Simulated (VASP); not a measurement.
# TlCu2S2 (Thalcusite) (I4/mmm) in VASP: further runs

The runs below take TlCu2S2 (Thalcusite) through relaxation of cell and atoms, single point, with LDA, PBE.

Program: VASP 6.6.1. These are calculated values, not measurements. Logs are shortened: lines on timing, memory, paths and dates and some standing lists are left out, and cuts for length are marked.

## 1. The structure

The structure is tetragonal, space group I4/mmm (No. 139). The conventional cell has a = 3.777 Å, b = 3.777 Å, c = 13.379 Å, α = 90.00°, β = 90.00°, γ = 90.00°. Tl (site symmetry 4/mmm) is surrounded by 8 S at 3.26 Å. Cu (site symmetry -4m2) has 4 S at 2.39 Å and 4 Cu at 2.67 Å as nearest neighbours. S (site symmetry 4mm) is surrounded by 4 Cu at 2.39 Å.

## 2. Relaxation of cell and atoms, LDA, target pressure 2 GPa, at which the enthalpy is minimised

INCAR reads:

```
SYSTEM = TlCu2S2
PREC     = Accurate       ! precision mode
ENCUT    = 600            ! plane-wave cutoff, eV
EDIFF    = 1E-7           ! SCF threshold, eV
ISMEAR   = -1             ! smearing method
SIGMA    = 0.05           ! smearing width, eV
LREAL    = .FALSE.        ! projectors in reciprocal space
LASPH    = .TRUE.         ! aspherical terms in the spheres
NELM     = 80             ! most SCF steps
ALGO     = Normal         ! electronic algorithm
ISIF     = 3              ! what is computed and relaxed
LWAVE    = .FALSE.        ! write WAVECAR
LCHARG   = .FALSE.        ! write CHGCAR
GGA      = CA             ! functional
IBRION   = 2              ! ionic algorithm
NSW      = 60             ! ionic steps
EDIFFG   = -0.01          ! ionic threshold
PSTRESS  = 20
```

KPOINTS reads:

```
regular mesh
0
G
  7 7 7
  0 0 0
```

POSCAR reads:

```
TlCu2S2
1.0
   -1.8885500000      1.8885500000      6.6895500000
    1.8885500000     -1.8885500000      6.6895500000
    1.8885500000      1.8885500000     -6.6895500000
Tl Cu S
1 2 2
Direct
    0.0000000000      0.0000000000      0.0000000000
    0.2500000000      0.7500000000      0.5000000000
    0.7500000000      0.2500000000      0.5000000000
    0.6400000000      0.6400000000      0.0000000000
    0.3600000000      0.3600000000      0.0000000000
```

Potentials or basis: VASP PAW LDA potentials, release 64 (Tl_d, Cu, S).

Launch:

```sh
$ cat potpaw_LDA.64/Tl_d/POTCAR potpaw_LDA.64/Cu/POTCAR potpaw_LDA.64/S/POTCAR > POTCAR
$ mpirun -np 1 vasp_std > vasp.out
```

OUTCAR:

```text
SYSTEM = TlCu2S2
   PREC = Accurate
   ENCUT = 600
   EDIFF = 1E-7
   ISMEAR = -1
   LREAL = .FALSE.
   LASPH = .TRUE.
   NELM = 80
   ISIF = 3
   GGA = CA
   IBRION = 2
   NSW = 60
   EDIFFG = -0.01
   PSTRESS = 20

 ion  position               nearest neighbor table
   1  0.000  0.000  0.000-   4 3.26   4 3.26   4 3.26   5 3.26   5 3.26   5 3.26   4 3.26   5 3.26

   2  0.250  0.750  0.500-   5 2.39   4 2.39   5 2.39   4 2.39   3 2.67   3 2.67   3 2.67   3 2.67

   3  0.750  0.250  0.500-   5 2.39   4 2.39   5 2.39   4 2.39   2 2.67   2 2.67   2 2.67   2 2.67

   4  0.640  0.640  0.000-   2 2.39   3 2.39   2 2.39   3 2.39   1 3.26   1 3.26   1 3.26   1 3.26

   5  0.360  0.360  0.000-   2 2.39   3 2.39   2 2.39   3 2.39   1 3.26   1 3.26   1 3.26   1 3.26

  LATTYP: Found a body centered tetragonal cell.
 ALAT       =     3.7771000000
 C/A-ratio  =     3.5421619761

  Lattice vectors:

 A1 = (  -1.8885500000,   1.8885500000,   6.6895500000)
 A2 = (   1.8885500000,  -1.8885500000,   6.6895500000)
 A3 = (   1.8885500000,   1.8885500000,  -6.6895500000)

Analysis of symmetry for initial positions (statically):
=====================================================================
 Subroutine PRICEL returns:
 Original cell was already a primitive cell.

 Routine SETGRP: Setting up the symmetry group for a
 body centered tetragonal supercell.

 Subroutine GETGRP returns: Found 16 space group operations
 (whereof 16 operations were pure point group operations)
 out of a pool of 16 trial point group operations.

The static configuration has the point symmetry D_4h.

Analysis of symmetry for dynamics (positions and initial velocities):
=====================================================================
 Subroutine PRICEL returns:
 Original cell was already a primitive cell.

 Routine SETGRP: Setting up the symmetry group for a
 body centered tetragonal supercell.

 Subroutine GETGRP returns: Found 16 space group operations
 (whereof 16 operations were pure point group operations)
 out of a pool of 16 trial point group operations.

The dynamic configuration has the point symmetry D_4h.

 Subroutine INISYM returns: Found 16 space group operations
 (whereof 16 operations are pure point group operations),
 and found     1 'primitive' translations

----------------------------------------------------------------------------------------

                                     Primitive cell

  volume of cell :      95.4364

  direct lattice vectors                    reciprocal lattice vectors
    -1.888550000  1.888550000  6.689550000     0.000000000  0.264753382  0.074743443
     1.888550000 -1.888550000  6.689550000     0.264753382  0.000000000  0.074743443
     1.888550000  1.888550000 -6.689550000     0.264753382  0.264753382  0.000000000

  length of vectors
     7.203007803  7.203007803  7.203007803     0.275101682  0.275101682  0.374417824

  position of ions in fractional coordinates (direct lattice)
     0.000000000  0.000000000  0.000000000
     0.250000000  0.750000000  0.500000000
     0.750000000  0.250000000  0.500000000
     0.640000000  0.640000000  0.000000000
     0.360000000  0.360000000  0.000000000

  ion indices of the primitive-cell ions
   primitive index   ion index
                 1           1
                 2           2
                 3           3
                 4           4
                 5           5

----------------------------------------------------------------------------------------

 KPOINTS: regular mesh

Automatic generation of k-mesh.
 Grid dimensions read from file:
 generate k-points for:    7    7    7

 Generating k-lattice:

  Cartesian coordinates                     Fractional coordinates (reciprocal lattice)
     0.000000000  0.037821912  0.010677635     0.142857143 -0.000000000  0.000000000
     0.037821912  0.000000000  0.010677635    -0.000000000  0.142857143  0.000000000
     0.037821912  0.037821912  0.000000000     0.000000000  0.000000000  0.142857143

  Length of vectors
     0.039300240  0.039300240  0.053488261

  Shift w.r.t. Gamma in fractional coordinates (k-lattice)
     0.000000000  0.000000000  0.000000000

 Subroutine IBZKPT returns following result:
 ===========================================

 Found     40 irreducible k-points:

 Following reciprocal coordinates:
            Coordinates               Weight
  0.000000  0.000000  0.000000      1.000000
  0.142857  0.000000 -0.000000      8.000000
  0.285714 -0.000000  0.000000      8.000000
  0.428571 -0.000000  0.000000      8.000000
  0.142857  0.142857 -0.000000      8.000000
  0.285714  0.142857  0.000000     16.000000
[... 16 lines left out ...]
 -0.142857  0.285714  0.142857      8.000000
 -0.428571  0.428571  0.142857      8.000000
 [... further k-points ...]
   k-points           NKPTS =     40   k-points in BZ     NKDIM =     40   number of bands    NBANDS=     28
   number of dos      NEDOS =    301   number of ions     NIONS =      5
   total plane-waves  NPLWV = 216000
   dimension x,y,z NGX =    60 NGY =   60 NGZ =   60
   dimension x,y,z NGXF=   120 NGYF=  120 NGZF=  120
   ions per type =               1   2   2
   NGX,Y,Z   is equivalent  to a cutoff of  13.85, 13.85, 13.85 a.u.
   NGXF,Y,Z  is equivalent  to a cutoff of  27.70, 27.70, 27.70 a.u.
 SYSTEM =  TlCu2S2
   PREC   = accura    normal or accurate (medium, high low for compatibility)
   ISTART =      0    job   : 0-new  1-cont  2-samecut
   ICHARG =      2    charge: 1-file 2-atom 10-const
   ISPIN  =      1    spin polarized calculation?
   LNONCOLLINEAR =      F non collinear calculations
   LSORBIT =      F    spin-orbit coupling
   LASPH  =      T    aspherical Exc in radial PAW
   ENCUT  =  600.0 eV  44.10 Ry    6.64 a.u.  14.39 14.39 14.39*2*pi/ulx,y,z
   NELM   =     80;   NELMIN=  2; NELMDL= -5     # of ELM steps
   EDIFF  = 0.1E-06   stopping-criterion for ELM
   LREAL  =      F    real-space projection
   EDIFFG = -.1E-01   stopping-criterion for IOM
   NSW    =     60    number of steps for IOM
   IBRION =      2    ionic relax: 0-MD 1-quasi-New 2-CG
   NFREE  =      1    steps in history (QN), initial steepest desc. (CG)
   ISIF   =      3    stress and relaxation
   ISYM   =      2    0-nonsym 1-usesym 2-fastsym
   POTIM  = 0.5000    time-step for ionic-motion
   TEBEG  =    0.0;   TEEND  =   0.0 temperature during run
   PSTRESS=   20.0 pullay stress
   NELECT =      47.0000    total number of electrons
   NUPDOWN=      -1.0000    fix difference up-down
   EMIN   =  10.00;   EMAX   =-10.00  energy-range for DOS
   EFERMI =   0.00;   METHOD = LEGACY
   ISMEAR =    -1;   SIGMA  =   0.05  broadening in eV -4-tet -1-fermi 0-gaus
   EFERMI_NEDOS =   21; number of points for ismear=-14 and -15
   IALGO  =     38    algorithm
   IMIX   =      4    mixing-type and parameters
     AMIX     =   0.40;   BMIX     =  1.00
     AMIX_MAG =   1.60;   BMIX_MAG =  1.00
  volume/ion in A,a.u.               =      19.09       128.81
  Fermi-wavevector in a.u.,A,eV,Ry     =   1.292814  2.443065 22.740355  1.671369
  Thomas-Fermi vector in A             =   2.424499
   LORBIT       =      0    0 simple, 1 ext, 2 COOP (PROOUT), +10 PAW based schemes
   GGA     = CA    functional components
   LHFCALC =     F    Hartree Fock is set to
   AEXX    =    0.0000 exact exchange contribution
   IVDW    =     0    specifies the selected vdW correction
   LEPSILON=     F    determine dielectric tensor
   LRPA    =     F    only Hartree local field effects (RPA)
 conjugate gradient relaxation of ions
 non-spin polarized calculation
  energy-cutoff  :      600.00
  volume of cell :       95.44
 maximum number of plane-waves:      3203
 NGX is ok and might be reduce to    60
   NGX = 29   NGY = 29   NGZ = 29

--------------------------------------- Ionic step        1  -------------------------------------------

 number of electron      46.9999998 magnetization

 Free energy of the ion-electron system (eV)
  ---------------------------------------------------
  ext. energy  EPLUGINS =         0.00000000
  ---------------------------------------------------
  free energy    TOTEN  =       -22.87897435 eV

  energy without entropy =      -22.85551958  energy(sigma->0) =      -22.86724696

------------------------ aborting loop because EDIFF is reached ----------------------------------------

  FORCE on cell =-STRESS in cart. coord.  units (eV):
  Direction    XX          YY          ZZ          XY          YZ          ZX
  --------------------------------------------------------------------------------------
  -------------------------------------------------------------------------------------
  Total       -4.4771744     -4.4771744     -4.1929030      0.0000000     -0.0000000      0.0000000
  in kB      -75.1624143    -75.1624143    -70.3900906      0.0000000     -0.0000000      0.0000000
  external PRESSURE =     -93.5716397 kB  Pullay stress =      20.0000000 kB
[... 106 lines left out ...]
  energy  without entropy=      -23.1062043539  energy(sigma->0) =      -23.11516299

  enthalpy is  TOTEN    =       -22.0569962828 eV   P V=        1.0671253492

[... ionic steps 4 to 7 ...]

--------------------------------------- Ionic step        8  -------------------------------------------

 number of electron      47.0000008 magnetization

------------------------ aborting loop because EDIFF is reached ----------------------------------------
[... 77 lines left out ...]
--------------------------------------- Ionic step       10  -------------------------------------------

 number of electron      47.0000008 magnetization

 Free energy of the ion-electron system (eV)
  ---------------------------------------------------
  ext. energy  EPLUGINS =         0.00000000
  ---------------------------------------------------
  free energy    TOTEN  =       -23.12590442 eV

  energy without entropy =      -23.10967147  energy(sigma->0) =      -23.11778795

 E-fermi :   6.6228     XC(G=0): -11.3129

 val. band max:        6.5137408968   @ k =   0.4286  -0.0000   0.0000
 cond. band min:       6.6392967046   @ k =   0.0000   0.0000   0.0000
 fundamental gap:      0.1255558078
 Fermi energy:         6.6227952299

 k-point     1 :       0.0000    0.0000    0.0000
  band No.  band energies     occupation
      1      -7.8065      2.00000
      2      -6.5660      2.00000
      3      -4.5229      2.00000
      4      -4.3811      2.00000
      5      -4.2004      2.00000
      6      -4.2004      2.00000
[... 733 lines left out ...]
     27       9.4790      0.00000
     28      12.1392      0.00000

 [... further k-points ...]

------------------------ aborting loop because EDIFF is reached ----------------------------------------

  FORCE on cell =-STRESS in cart. coord.  units (eV):
  Direction    XX          YY          ZZ          XY          YZ          ZX
  --------------------------------------------------------------------------------------
  -------------------------------------------------------------------------------------
  Total        1.0686939      1.0686939      1.0866124      0.0000000     -0.0000000      0.0000000
  in kB       20.0695257     20.0695257     20.4060255      0.0000000     -0.0000000      0.0000000
  external PRESSURE =       0.1816923 kB  Pullay stress =      20.0000000 kB
[... 24 lines left out ...]
  energy  without entropy=      -23.1096714747  energy(sigma->0) =      -23.11778795

  enthalpy is  TOTEN    =       -22.0609127384 eV   P V=        1.0649916778

 reached required accuracy - stopping structural energy minimisation
```

Wall time 65 min (1 thread of Intel Xeon Platinum 8375C at 2.90GHz (Ice Lake), shared host); peak memory 0.48 GiB.

Results:

```yaml
Free_energy: -23.1259 eV
Relaxed_volume: 17.06 Å³/atom
Relaxed_cell: a = 7.016 Å, b = 7.016 Å, c = 7.016 Å, α = 150.15°, β = 150.15°, γ = 42.72°
Space_group_after_relaxing_to_0.05_Å: I4/mmm (No. 139)
Energy_change_on_relaxing_the_enthalpy_is_what_falls: -49.4 meV/atom
Ionic_steps: 10
Pressure_after_relaxing: 2.0 GPa
Band_gap_on_the_k_mesh: none (metal or under the smearing width)
```

Forces in eV/Å, atoms in the order of the input:
```
Tl   0.000  0.000  0.000
Cu   0.000  0.000  0.000
Cu   0.000  0.000  0.000
S    0.000  0.000 -0.003
S    0.000  0.000  0.003
```

Step by step:
```tsv
step	energy change (eV)	largest force (eV/Å)	pressure (GPa)	volume (Å³)
1	0.0000	1.1228	-7.36	95.44
2	-0.0780	0.8775	8.99	80.85
3	-0.2451	0.0426	1.87	85.49
4	-0.2427	0.0727	2.08	85.29
5	-0.2432	0.0445	2.14	85.19
6	-0.2418	0.0168	2.26	84.94
7	-0.2474	0.0626	1.75	85.38
8	-0.2451	0.0418	1.98	85.19
9	-0.2460	0.0200	2.00	85.25
10	-0.2469	0.0030	2.02	85.32
```

Final structure:
```xyz
5
Lattice="-1.8067 1.8067 6.5341 1.8067 -1.8067 6.5341 1.8067 1.8067 -6.5341" Properties=species:S:1:pos:R:3 pbc="T T T"
Tl    1.8067    1.8067   -6.5341
Cu    1.8067    0.0000    3.2670
Cu    0.0000    1.8067    3.2670
S     0.0000    0.0000    8.3965
S     0.0000    0.0000    4.6716
```

Levels at points of the mesh, in eV from the Fermi level:
| k point | band 19 | band 20 | band 21 | band 22 | band 23 | band 24 | band 25 | band 26 | band 27 | band 28 |
| --- | --- | --- | --- | --- | --- | --- | --- | --- | --- | --- |
| (0.00, 0.00, 0.00) | -1.63 | -1.63 | -1.58 | -0.47 | 0.02 | 0.02 | 2.40 | 4.69 | 4.99 | 5.28 |

Caveat: the cell is relaxed towards a set pressure, so the enthalpy falls and the energy may rise; the run has no spin polarisation.

## 3. Relaxation of cell and atoms, LDA, target pressure 5 GPa, at which the enthalpy is minimised

Changes to INCAR since step 2:

```diff
@@ -17,2 +17,2 @@
 EDIFFG   = -0.01          ! ionic threshold
-PSTRESS  = 20
+PSTRESS  = 50
```

KPOINTS is that of step 2.

POSCAR is that of step 2.

Potentials or basis: VASP PAW LDA potentials, release 64 (Tl_d, Cu, S).

Launch:

```sh
$ cat potpaw_LDA.64/Tl_d/POTCAR potpaw_LDA.64/Cu/POTCAR potpaw_LDA.64/S/POTCAR > POTCAR
$ mpirun -np 1 vasp_std > vasp.out
```

OUTCAR:

```text
SYSTEM = TlCu2S2
   PREC = Accurate
   ENCUT = 600
   EDIFF = 1E-7
   ISMEAR = -1
   LREAL = .FALSE.
   LASPH = .TRUE.
   NELM = 80
   ISIF = 3
   GGA = CA
   IBRION = 2
   NSW = 60
   EDIFFG = -0.01
   PSTRESS = 50

 ion  position               nearest neighbor table
   1  0.000  0.000  0.000-   4 3.26   4 3.26   4 3.26   5 3.26   5 3.26   5 3.26   4 3.26   5 3.26

   2  0.250  0.750  0.500-   5 2.39   4 2.39   5 2.39   4 2.39   3 2.67   3 2.67   3 2.67   3 2.67

   3  0.750  0.250  0.500-   5 2.39   4 2.39   5 2.39   4 2.39   2 2.67   2 2.67   2 2.67   2 2.67

   4  0.640  0.640  0.000-   2 2.39   3 2.39   2 2.39   3 2.39   1 3.26   1 3.26   1 3.26   1 3.26

   5  0.360  0.360  0.000-   2 2.39   3 2.39   2 2.39   3 2.39   1 3.26   1 3.26   1 3.26   1 3.26

  LATTYP: Found a body centered tetragonal cell.
 ALAT       =     3.7771000000
 C/A-ratio  =     3.5421619761
[... 401 lines left out ...]
  ext. energy  EPLUGINS =         0.00000000
  ---------------------------------------------------
  free energy    TOTEN  =       -23.05463616 eV

  energy without entropy =      -23.03626583  energy(sigma->0) =      -23.04545099

 E-fermi :   7.0928     XC(G=0): -11.5275

 val. band max:        7.0503566457   @ k =   0.4286  -0.0000   0.0000
 cond. band min:       7.1038460918   @ k =  -0.1429   0.2857   0.1429
 fundamental gap:      0.0534894461
 Fermi energy:         7.0928305453

 k-point     1 :       0.0000    0.0000    0.0000
  band No.  band energies     occupation
      1      -7.5400      2.00000
      2      -6.2265      2.00000
      3      -4.0591      2.00000
      4      -3.9231      2.00000
      5      -3.7142      2.00000
      6      -3.7142      2.00000
[... 733 lines left out ...]
     27       9.9843      0.00000
     28      12.6494      0.00000

 [... further k-points ...]

------------------------ aborting loop because EDIFF is reached ----------------------------------------

  FORCE on cell =-STRESS in cart. coord.  units (eV):
  Direction    XX          YY          ZZ          XY          YZ          ZX
  --------------------------------------------------------------------------------------
  -------------------------------------------------------------------------------------
  Total        2.5602628      2.5602628      2.5440016      0.0000000      0.0000000     -0.0000000
  in kB       50.0163108     50.0163108     49.6986384      0.0000000      0.0000000     -0.0000000
  external PRESSURE =      -0.0895800 kB  Pullay stress =      50.0000000 kB
[... 24 lines left out ...]
  energy  without entropy=      -23.0362658295  energy(sigma->0) =      -23.04545099

  enthalpy is  TOTEN    =       -20.4952082966 eV   P V=        2.5594278600

 reached required accuracy - stopping structural energy minimisation
```

OSZICAR:

```text
N       E                     dE             d eps       ncg     rms          rms(c)
DAV:   1     0.441518816972E+03    0.44152E+03   -0.23035E+04  2240   0.225E+03
DAV:   2     0.261902975396E+02   -0.41533E+03   -0.39957E+03  2256   0.459E+02
DAV:   3    -0.225991569372E+02   -0.48789E+02   -0.46670E+02  3084   0.179E+02
[... 127 lines left out ...]
DAV:   6    -0.230546365786E+02    0.24245E-05   -0.11616E-05  3136   0.232E-02    0.442E-03
DAV:   7    -0.230546362255E+02    0.35315E-06   -0.78769E-07  3236   0.134E-02    0.370E-03
DAV:   8    -0.230546364370E+02   -0.21153E-06   -0.30501E-06  3704   0.182E-02    0.412E-03
DAV:   9    -0.230546361325E+02    0.30450E-06   -0.51683E-07  2592   0.112E-02    0.178E-03
DAV:  10    -0.230546361565E+02   -0.24022E-07   -0.42914E-07  1848   0.311E-03
  10 F= -.20495208E+02 E0= -.20486023E+02  d E =-.417584E-04
```

Wall time 42 min (1 thread of Intel Xeon Platinum 8375C at 2.90GHz (Ice Lake), shared host); peak memory 0.48 GiB.

Results:

| Quantity | Value |
| --- | --- |
| Free energy | -23.0546 eV |
| Relaxed volume | 16.40 Å³/atom |
| Relaxed cell | a = 6.900 Å, b = 6.900 Å, c = 6.900 Å, α = 149.98°, β = 149.98°, γ = 42.97° |
| Space group after relaxing (to 0.05 Å) | I4/mmm (No. 139) |
| Energy change on relaxing (the enthalpy is what falls) | -35.1 meV/atom |
| Ionic steps | 10 |
| Pressure after relaxing | 5.0 GPa |
| Largest force after relaxing | 0.003 eV/Å |
| Band gap on the k mesh | none (metal or under the smearing width) |

Forces on the atoms (eV/Å):
```
Tl   0.000  0.000  0.000
Cu   0.000  0.000  0.000
Cu   0.000  0.000  0.000
S    0.000  0.000  0.003
S    0.000  0.000 -0.003
```

Step by step:
```tsv
step	energy change (eV)	largest force (eV/Å)	pressure (GPa)	volume (Å³)
1	0.0000	1.1228	-7.36	95.44
2	0.2707	1.6031	17.11	76.51
3	-0.2017	0.2735	4.49	83.26
4	-0.1945	0.3110	4.89	83.02
5	-0.1890	0.1906	5.00	82.59
6	-0.1756	0.0340	5.14	82.01
7	-0.1736	0.0163	5.14	81.95
8	-0.1729	0.0099	5.14	81.93
9	-0.1794	0.0222	4.83	82.14
10	-0.1757	0.0032	4.99	82.01
```

Final structure:
```
CELL_PARAMETERS angstrom
-1.78703 1.78703 6.42037
1.78703 -1.78703 6.42037
1.78703 1.78703 -6.42037
ATOMIC_POSITIONS crystal
Tl 0.00000 0.00000 0.00000
Cu 0.25000 0.75000 0.50000
Cu 0.75000 0.25000 0.50000
S 0.63991 0.63991 0.00000
S 0.36009 0.36009 0.00000
```

Caveat: the cell is relaxed towards a set pressure, so the enthalpy falls and the energy may rise; the run has no spin polarisation. Zero-point motion and thermal expansion aren't in these numbers.

(Part 1 of 2 ends here.)
